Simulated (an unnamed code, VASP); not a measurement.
# Sr2NCl: VASP beside the unnamed code

One calculation is typed for both programs; each brings its own data sets and cutoff. How far apart do they land?

Main program and level: unnamed code; plane waves, with VASP 6.6.1 beside it; single point at LDA.

## (1) Set-up

Symmetry: R-3m, No. 166, trigonal system. The conventional cell has a = 3.889 Å, b = 3.889 Å, c = 20.898 Å, α = 90.00°, β = 90.00°, γ = 120.00°. Nearest to Sr lie 3 N at 2.61 Å and 3 Cl at 3.10 Å. Nearest to Cl lie 6 Sr at 3.10 Å. Nearest to N lie 6 Sr at 2.61 Å. Farther neighbours and most contacts between anions are not listed.

Structure file:

```xyz
4
Lattice="1.9443 1.1225 6.9659 -1.9443 1.1225 6.9659 0.0000 -2.2451 6.9659" Properties=species:S:1:pos:R:3 pbc="T T T"
Sr    0.0000    0.0000   16.0745
Sr    0.0000    0.0000    4.8232
Cl    0.0000    0.0000    0.0000
N     0.0000    0.0000   10.4489
```

## (2) VASP: single point, LDA

With cell and atoms fixed, the geometry can't cause a difference; cores, projectors, grids and the points listed under the comparison can.

Lines of VASP's logs that name or quote its potential files are left out.

File INCAR:

```
SYSTEM = Sr2NCl
PREC = Accurate
ENCUT = 520
EDIFF = 1E-07
NELM = 100
ISMEAR = 0
SIGMA = 0.01
LREAL = .FALSE.
ALGO = Normal
GGA = CA
NBANDS = 22
LORBIT = 11
LWAVE = .FALSE.
LCHARG = .FALSE.
KPAR = 2
```

File POSCAR:

```
Sr2NCl
1.0
    1.9443000000      1.1225421284      6.9659000000
   -1.9443000000      1.1225421284      6.9659000000
    0.0000000000     -2.2450842568      6.9659000000
Sr Cl N
2 1 1
Direct
    0.7692000000      0.7692000000      0.7692000000
    0.2308000000      0.2308000000      0.2308000000
    0.0000000000      0.0000000000      0.0000000000
    0.5000000000      0.5000000000      0.5000000000
```

File KPOINTS:

```
Automatic mesh
0
Gamma
6 6 6
0 0 0
```

The projector-augmented-wave data sets are Sr_sv, Cl and N (PBE family, release 64).

The run is started by

```sh
mpirun -np 2 vasp_std
```

Numbers of over 12 decimals in the logs are rounded to 6 here.

The log of the run:

```text
[banner, memory and clock lines left out]
running    2 mpi-ranks, on    1 nodes
 distrk:  each k-point on    1 cores,    2 groups
 distr:  one band on    1 cores,    1 groups

 POSCAR found type information on POSCAR SrClN
 POSCAR found :  3 types and       4 ions
|                                                                             |
|               ----> ADVICE to this user running VASP <----                  |
|                                                                             |
|     You enforced a specific xc type in the INCAR file but a different       |
|     [... a line on the potential file left out ...]
|     I HOPE YOU KNOW WHAT YOU ARE DOING!                                     |
|                                                                             |

 LDA part: xc-table for (Slater(with rela. corr.)+CA(PZ))
 , standard interpolation
 POSCAR, INCAR and KPOINTS ok, starting setup
 FFT: planning ... GRIDC
 FFT: planning ... GRID_SOFT
 FFT: planning ... GRID
 WAVECAR not read
 entering main loop
       N       E                     dE             d eps       ncg     rms          rms(c)
DAV:   1     0.180090862434E+03    0.18009E+03   -0.15443E+04  1408   0.132E+03
DAV:   2    -0.133511390757E+02   -0.19344E+03   -0.18315E+03  1928   0.288E+02
DAV:   3    -0.258631913445E+02   -0.12512E+02   -0.12417E+02  2112   0.649E+01
DAV:   4    -0.263540682422E+02   -0.49088E+00   -0.49002E+00  2128   0.109E+01
DAV:   5    -0.263623035381E+02   -0.82353E-02   -0.82348E-02  1946   0.137E+00    0.249E+01
DAV:   6    -0.220896231078E+02    0.42727E+01   -0.23941E+01  1836   0.257E+01    0.298E+01
DAV:   7    -0.218719635400E+02    0.21766E+00   -0.21918E+00  1752   0.718E+00    0.189E+01
DAV:   8    -0.215989667776E+02    0.27300E+00   -0.18638E+00  1696   0.597E+00    0.332E+00
DAV:   9    -0.214969964965E+02    0.10197E+00   -0.33764E-01  1830   0.275E+00    0.106E+00
DAV:  10    -0.215004057252E+02   -0.34092E-02   -0.30624E-02  1844   0.913E-01    0.640E-01
DAV:  11    -0.214973305421E+02    0.30752E-02   -0.70860E-03  2016   0.505E-01    0.129E-01
DAV:  12    -0.214971852968E+02    0.14525E-03   -0.12027E-03  2088   0.184E-01    0.102E-01
DAV:  13    -0.214971476422E+02    0.37655E-04   -0.25818E-04  1744   0.120E-01    0.491E-02
DAV:  14    -0.214971505547E+02   -0.29125E-05   -0.77548E-05  1792   0.454E-02    0.352E-02
DAV:  15    -0.214971453734E+02    0.51814E-05   -0.87766E-06  1974   0.145E-02    0.246E-02
DAV:  16    -0.214971426565E+02    0.27169E-05   -0.10229E-05  1878   0.164E-02    0.425E-03
DAV:  17    -0.214971426889E+02   -0.32403E-07   -0.40283E-07  1824   0.413E-03
   1 F= -.21497143E+02 E0= -.21497143E+02  d E =-.866031E-39
```

From OUTCAR (step 2):

```text
ion  position               nearest neighbor table
   1  0.769  0.769  0.769-   4 2.61   4 2.61   4 2.61   3 3.10   3 3.10   3 3.10   2 3.50   2 3.50
                             2 3.50   2 4.84   2 4.84   2 4.84
   2  0.231  0.231  0.231-   4 2.61   4 2.61   4 2.61   3 3.10   3 3.10   3 3.10   1 3.50   1 3.50
                             1 3.50   1 4.84   1 4.84   1 4.84
   3  0.000  0.000  0.000-   1 3.10   1 3.10   2 3.10   2 3.10   1 3.10   2 3.10
   4  0.500  0.500  0.500-   2 2.61   2 2.61   1 2.61   1 2.61   2 2.61   1 2.61

  LATTYP: Found a trigonal (rhomboedric) cell.
 ALAT       =     7.3187544111
 COS(alpha) =     0.8588495719

 Subroutine GETGRP returns: Found 12 space group operations
 (whereof 12 operations were pure point group operations)

The static configuration has the point symmetry D_3d.

 Found     32 irreducible k-points:

   k-points           NKPTS =     32   k-points in BZ     NKDIM =     32   number of bands    NBANDS=     22

   dimension x,y,z NGX =    54 NGY =   54 NGZ =   54
   dimension x,y,z NGXF=   108 NGYF=  108 NGZF=  108

   ENCUT  =  520.0 eV  38.22 Ry    6.18 a.u.  13.61 13.61 13.61*2*pi/ulx,y,z

   NELECT =      32.0000    total number of electrons

 k-points in reciprocal lattice and weights: Automatic mesh
   0.00000000  0.00000000  0.00000000       0.005
   0.16666667  0.00000000  0.00000000       0.028
   0.33333333 -0.00000000  0.00000000       0.028
   0.50000000 -0.00000000 -0.00000000       0.014
   0.16666667  0.16666667  0.00000000       0.028
   0.33333333  0.16666667  0.00000000       0.056
   0.50000000  0.16666667  0.00000000       0.056
  -0.33333333  0.16666667 -0.00000000       0.056
  -0.16666667  0.16666667  0.00000000       0.028
[...]
-0.33333333  0.50000000  0.33333333       0.028
   0.50000000  0.50000000  0.50000000       0.005

 average (electrostatic) potential at core
       1 -36.6427       2 -36.6427       3 -93.9305       4 -62.9976

 E-fermi :   2.6547

 k-point     1 :       0.0000    0.0000    0.0000
  band No.  band energies     occupation
    ...
     12      -1.2157      2.00000
     13      -1.2157      2.00000
     14       1.6661      2.00000
     15       2.3922      2.00000
     16       2.3922      2.00000
     17       4.4706      0.00000
     18       6.0070      0.00000
     19       6.7702      0.00000
     20       6.7702      0.00000
     21       7.6379      0.00000
    ...

 k-point     2 :       0.1667    0.0000    0.0000
  band No.  band energies     occupation
    ...
     12      -1.6292      2.00000
     13      -1.2921      2.00000
     14       1.8044      2.00000
     15       2.0197      2.00000
     16       2.4247      2.00000
     17       5.3940      0.00000
     18       5.9321      0.00000
     19       6.6904      0.00000
     20       7.3578      0.00000
     21       7.4125      0.00000
    ...

 k-point     3 :       0.3333   -0.0000    0.0000
  band No.  band energies     occupation
    ...
     12      -2.1362      2.00000
     13      -1.4421      2.00000
     14       1.6624      2.00000
     15       2.2843      2.00000
     16       2.4816      2.00000
     17       5.3115      0.00000
     18       6.2224      0.00000
     19       6.9627      0.00000
     20       7.3789      0.00000
     21       7.9626      0.00000
    ...

  Total       -1.8772087     -1.8772087     -1.5182850      0.0000000      0.0000000      0.0000000
  in kB      -32.9707429    -32.9707429    -26.6667121      0.0000000      0.0000000      0.0000000
  external PRESSURE =     -30.8693993 kB  Pullay stress =       0.0000000 kB

  energy-cutoff  :      520.00
  volume of cell :       91.22
      direct lattice vectors                 reciprocal lattice vectors
     1.944300000  1.122542128  6.965900000     0.257161961  0.148472527  0.047852156
    -1.944300000  1.122542128  6.965900000    -0.257161961  0.148472527  0.047852156
     0.000000000 -2.245084257  6.965900000     0.000000000 -0.296945054  0.047852156

 POSITION                                       TOTAL-FORCE (eV/Angst)
 -----------------------------------------------------------------------------------
      0.00000      0.00000     16.07451         0.000000     -0.000000      0.125205
      0.00000      0.00000      4.82319         0.000000      0.000000     -0.125205
      0.00000      0.00000      0.00000        -0.000000      0.000000      0.000000
      0.00000      0.00000     10.44885         0.000000     -0.000000     -0.000000
 -----------------------------------------------------------------------------------
    total drift:                               -0.000000     -0.000000      0.000000

  FREE ENERGIE OF THE ION-ELECTRON SYSTEM (eV)
  ---------------------------------------------------
  free  energy   TOTEN  =       -21.4971426889 eV

  energy  without entropy=      -21.4971426889  energy(sigma->0) =      -21.49714269

 total charge
# of ion       s       p       d       tot
------------------------------------------
    1        2.023   5.726   0.277   8.026
    2        2.023   5.726   0.277   8.026
    3        1.575   3.516   0.000   5.091
    4        1.229   2.317   0.000   3.546
--------------------------------------------------
tot          6.851  17.284   0.553  24.689

[... 3 further parts left out ...]
```

The PAW data sets were made with PBE, though LDA sets exist; this is a small mismatch.

## (3) the unnamed code: single point, LDA

The unnamed code runs on its default PAW (the set named soft_2) files.

The same cell, functional (in two slightly different forms), mesh and smearing now go to the unnamed code, which takes its cutoff from its data sets.

File input.yaml:

```yaml
crystal:
  lattice:
    - [1.9443, 1.1225421284, 6.9659]
    - [-1.9443, 1.1225421284, 6.9659]
    - [0.0, -2.2450842568, 6.9659]
  atoms:
    - { symbol: Sr, position: [0.7692, 0.7692, 0.7692] }
    - { symbol: Sr, position: [0.2308, 0.2308, 0.2308] }
    - { symbol: Cl, position: [0.0, 0.0, 0.0] }
    - { symbol: "N", position: [0.5, 0.5, 0.5] }
hamiltonian:
  xc: lda
  pseudopotentials: { kind: paw }
kpoints:
  mp_grid: { grid: [6, 6, 6] }
scf:
  occupations: { method: gaussian, width: 0.01 }
  n_extra_bands: 5
output:
  forces: true
  stress: true
  eigenvalues: true
```

The run is started by

```sh
dft run input.yaml --threads 2 --pin off --max-ram 4608MiB --backend cpu --events-out ev --progress --plain --runs-dir out
```

The log of the run:

```text
basis.fft_grid_basis auto: the FFT boxes are laid along the combinations [[1, 0, -1], [0, 1, -1], [0, 0, 1]] of the cell's own vectors, 3.889, 3.889 and 7.319 Å long. The dense box has 27×27×50 points. Along the cell's own vectors, as sized, it would have 50×50×50, 3.43 times as many. Of the 12 symmetry operations that the crystal satisfies within crystal.symmetry.tolerance (time reversal apart; of a slab, those that [...]
scf.n_extra_bands = 5 over 16 filled bands (N_el = 32.0): the run solves 21 bands
Engine: dft, aarch64-unknown-linux-gnu
Pseudopotentials: kind: paw
Pseudopotential: Sr, paw, valence charge 10, recommended cutoff 420 eV (normal), Sr.paw
Pseudopotential: Cl, paw, valence charge 7, recommended cutoff 420 eV (normal), Cl.paw
Pseudopotential: N, paw, valence charge 5, recommended cutoff 420 eV (normal), N.paw
Functional definition: SPW92
  exchange = slater_x
  correlation = pw_c
Crystal: 4 atoms, lattice volume = 91.221 Å³
Basis set: ecut = 420 eV, 1811 PW (Γ), FFT grids on a1−a3, a2−a3, a3
Bands: 21, of which v1, the nominal top of the filled ones, is band 16 counted from 1 (15 counted from 0)
Symmetry: 12 space group operations
Space group: R-3m (ITA 166), of the structure as read, at distance tolerance 4.5e-5 Å
k-points: 32 of 216
Non-local potential: Sr, projectors of the file, l = 0: 3, l = 1: 2, l = 2: 2
Non-local potential: Cl, projectors of the file, l = 0: 2, l = 1: 2, l = 2: 2
Non-local potential: N, projectors of the file, l = 0: 2, l = 1: 2, l = 2: 1
PAW form: soft (Blöchl's): semilocal exchange-correlation on the pseudo side does not see the compensation charge
PAW frozen core: Sr, regenerated for the run's functional, and the local potential with it (the file was generated under x = pbe(κ = 0.804, μ = 0.219515), c = pbe(β = 0.066725))
PAW frozen core: Cl, regenerated for the run's functional, and the local potential with it (the file was generated under x = pbe(κ = 0.804, μ = 0.219515), c = pbe(β = 0.066725))
PAW frozen core: N, regenerated for the run's functional, and the local potential with it (the file was generated under x = pbe(κ = 0.804, μ = 0.219515), c = pbe(β = 0.066725))
PAW one-centre angular grid: Sr, 110 points (default); XC on 64 Gauss nodes
PAW one-centre angular grid: Cl, 110 points (default); XC on 64 Gauss nodes
PAW one-centre angular grid: N, 110 points (default); XC on 64 Gauss nodes
Initial density: superposition of atomic densities (neutral atoms: chi_scale 0, normalization atom), corrected by the library's trained network
Initial wavefunctions: pseudopotential atomic-orbital guess
Functional: x = slater, c = lda
SCF iter   1: F=—  HF=-8312.795223 eV  |F-HF|=—  |Δ(HF+E_count)|=         —  Δρ=9.46e-3  dr2=1.10e-1  ethr=1.77e-3  ⟨swp⟩=10.1  Hψ=4420  notcnv=0
preconditioner: auto → Resta (q_TF=auto, 2.291 Å⁻¹)  ε∞=3.2  [insulator: Δε(μ)=1.559 eV  Ē_g=13.903 eV  σ=0.010 eV  W_gap=1.00  n_scr=22 (ndim 8)  ℏωp=20.6 eV  f_vac=0.002  D(μ)=0.00/eV (n_scr^D=0)  ε∞_Penn≈3.2]
SCF iter   2: F=—  HF=-8312.780251 eV  |F-HF|=—  |Δ(HF+E_count)|=   1.50e-2  Δρ=6.12e-3  dr2=3.13e-2  ethr=3.45e-4  ⟨swp⟩=2.8  Hψ=1313  notcnv=0  defer=25
SCF iter   3: F=—  HF=-8312.774691 eV  |F-HF|=—  |Δ(HF+E_count)|=   5.56e-3  Δρ=2.20e-3  dr2=3.37e-3  ethr=9.78e-5  ⟨swp⟩=2.6  Hψ=1006  notcnv=0  defer=32
SCF iter   4: F=—  HF=-8312.773913 eV  |F-HF|=—  |Δ(HF+E_count)|=   7.77e-4  Δρ=5.00e-4  dr2=1.90e-4  ethr=1.05e-5  ⟨swp⟩=2.8  Hψ=926  notcnv=0  defer=32
SCF iter   5: F=—  HF=-8312.773892 eV  |F-HF|=—  |Δ(HF+E_count)|=   2.14e-5  Δρ=7.62e-5  dr2=5.44e-6  ethr=5.94e-7  ⟨swp⟩=2.2  Hψ=879  notcnv=0  defer=32
SCF iter   6: F=—  HF=-8312.773883 eV  |F-HF|=—  |Δ(HF+E_count)|=   8.69e-6  Δρ=1.70e-5  dr2=2.22e-7  ethr=1.70e-8  ⟨swp⟩=2.4  Hψ=1166  notcnv=0  defer=32
SCF iter   7: F=-8312.773883 eV  HF=-8312.773883 eV  |F-HF|=2.17e-9  |Δ(HF+E_count)|=   1.25e-7  Δρ=2.76e-6  dr2=8.94e-9  ethr=3.13e-10  ⟨swp⟩=10.3  Hψ=3337  notcnv=0
SCF 1 converged in 7 iterations: F = -8312.773883 eV  dr2 = 8.94e-9
  greatest PAW one-centre occupation: 0.987 electrons in one spin orbital (limit 2), on the Sr atom at site 1 (counted from 0), in its partial waves of l = 0
SCF converged after 7 iterations
Free energy (F): -8312.773883 eV
Harris-Foulkes:  -8312.773883 eV  (|F-HF|=2.17e-9)
Internal energy: -8312.773883 eV  (E = F + TS)
E sigma→0 (E₀):  -8312.773883 eV
Fermi energy:    8.176900 eV
--- Per-component energies (eV) ---
  E_band       = -172.460955
  E_kinetic    = 781.619129
  E_local      = -1683.182182  (includes V_loc(G=0)·N_el)
  E_nonlocal   = 489.120114
  E_hartree    = 433.275501
  E_xc         = -509.762883
  E_vxc        = -522.674209  (∫ρ·V_xc dr)
  E_paw        = -5936.611037  (= ΣΔE_a)
  E_vpaw       = -103.896427  (= ΣTr[D̂ρ^β])
  E_aug_tail   = 0.000181  (compensation charges beyond the density's cutoff)
  E_ewald      = -1888.091514
  E_core_change = 0.858807  (= ΣΔE_core)
  E_smearing   = -0.000000  (= −TS)
  E_closure    = 0.000000  (closes the sum)
  Σ components = -8312.773883   (vs F -8312.773883, Δ=0.00e0)
--- Forces (eV/Å), atoms counted from 1 ---
  atom   1  Sr     0.00000000     0.00000000     0.16644053
  atom   2  Sr     0.00000000    -0.00000000    -0.16644053
  atom   3  Cl     0.00000000     0.00000000    -0.00000000
  atom   4  N      0.00000000     0.00000000    -0.00000000
  max |Σ_I F_I| component: 2.78e-17 eV/Å
--- Stress (GPa, compression-positive) ---
       -3.617615       0.000000       0.000000
        0.000000      -3.617615      -0.000000
        0.000000      -0.000000      -3.028121
  P = ⅓ Tr σ = -3.4211 GPa (-34.211 kbar)
--- Band table (eV; the first three rows and the last of 32) ---
  k-point 0: bands = [... 12 lower, 3.5232, 6.4108, 7.1377, 7.1377, 9.1970, 10.7313, 11.5312, 11.5312, ... 1 higher]
  k-point 1: bands = [... 12 lower, 3.4468, 6.5496, 6.7661, 7.1712, 10.1223, 10.6866, 11.4154, 12.1178, ... 1 higher]
  k-point 2: bands = [... 12 lower, 3.2972, 6.4087, 7.0318, 7.2299, 10.0753, 10.9527, 11.6773, 12.1178, ... 1 higher]
  k-point 31: bands = [... 12 lower, 3.5420, 5.8852, 7.0337, 7.0337, 10.1393, 11.1165, 11.7686, 12.0332, ... 1 higher]
```

Wall time 3.2 s (2 threads of Arm Neoverse N1, shared host); peak memory 0.33 GiB.

The run ends at a pressure of -3.42 GPa, with forces up to 0.17 eV/Å.

## (4) Comparison

Known differences besides the potentials themselves: the two LDA forms differ slightly; the cutoff is 420 eV in the unnamed code and 520 eV in VASP; the unnamed code makes its cores anew for this functional, VASP keeps those of its PBE data sets; VASP's log shows a relativistic correction to its local exchange, the unnamed code's none. Total energies have different zeros and are not compared.

Both answers:

```csv
quantity,unnamed code,VASP,difference
pressure (GPa),-3.42,-3.09,-0.33
pressure without the unnamed code's Pulay correction (GPa),-3.56,-3.09,-0.47
gap on the k mesh (eV),1.730,1.718,+0.012
```

Forces (eV/Å; atoms numbered as in POSCAR):

```csv
atom,"unnamed code x, y, z","VASP x, y, z"
Sr1,"0.000, 0.000, 0.166","0.000, 0.000, 0.125"
Sr2,"0.000, 0.000, -0.166","0.000, 0.000, -0.125"
Cl3,"0.000, 0.000, 0.000","0.000, 0.000, 0.000"
N4,"0.000, 0.000, 0.000","0.000, 0.000, 0.000"
```

The forces differ by 17 meV/Å r.m.s., which is 32.9 % of the r.m.s. force of 0.05 eV/Å (both taken over all components). A gap on the mesh is an upper bound, since the band edges may lie between its points. The unnamed code's pressure holds a Pulay correction of 0.14 GPa; VASP's holds none.

## (5) Other set-ups

Further runs change the set-up of one program: the unnamed code's method, potentials or start, or VASP's data sets, cutoff or form of LDA. The table gives the unnamed code less VASP for each quantity, since a change that brings one quantity closer may part another.

```csv
run,r.m.s. force difference (meV/Å),pressure (GPa),gap on the k mesh (eV),pressure without the unnamed code's Pulay correction (GPa)
as above,17,-0.33,0.012,-0.47
cores kept as stored,15,-0.29,0.0097,-0.42
The unnamed code's all-electron LAPW method,17,-0.33,0.012,
The unnamed code's larger PAW set (cutoff 900 eV),17,-0.34,0.013,
norm-conserving potentials (cutoff 1143 eV),18,-0.38,0.016,
```

Wall times of the further runs, in the table's order: the unnamed code 4.4 s, the unnamed code 26 s, the unnamed code 16 s and the unnamed code 15 s, on 2 threads of Arm Neoverse N1, shared host.

## (6) Results

| Property | Result |
| --- | --- |
| r.m.s. force difference (single point, LDA) | 17 meV/Å |

What this shows: The r.m.s. force difference is 17 meV/Å (single point, LDA), beyond the 12 meV/Å picked in this series as the mark of a large difference. Single point, LDA, norm-conserving potentials (cutoff 1143 eV): the difference in gap on the k mesh goes from 0.012 to 0.016 eV. Such differences can come from data sets, numerical settings and the points named under the comparisons, not from the functional's error against experiment.

[Lines on the potential files, build, host, timing and source positions are cut from VASP's logs without a mark.]

[Logs are printed without paths, hosts, clocks, repeated set-up lines and the standing remarks that a program may print on its own settings, such as how far it seeks lower states.]

[Hosts, paths, dates, database ids (printed as entryN), source tags and the programs' standing remarks are cut or masked in the printed files.]

[VASP's PBE data sets in a run with another functional are called a small mismatch above; for pressures it isn't always small: they can move by 1 GPa and more.]
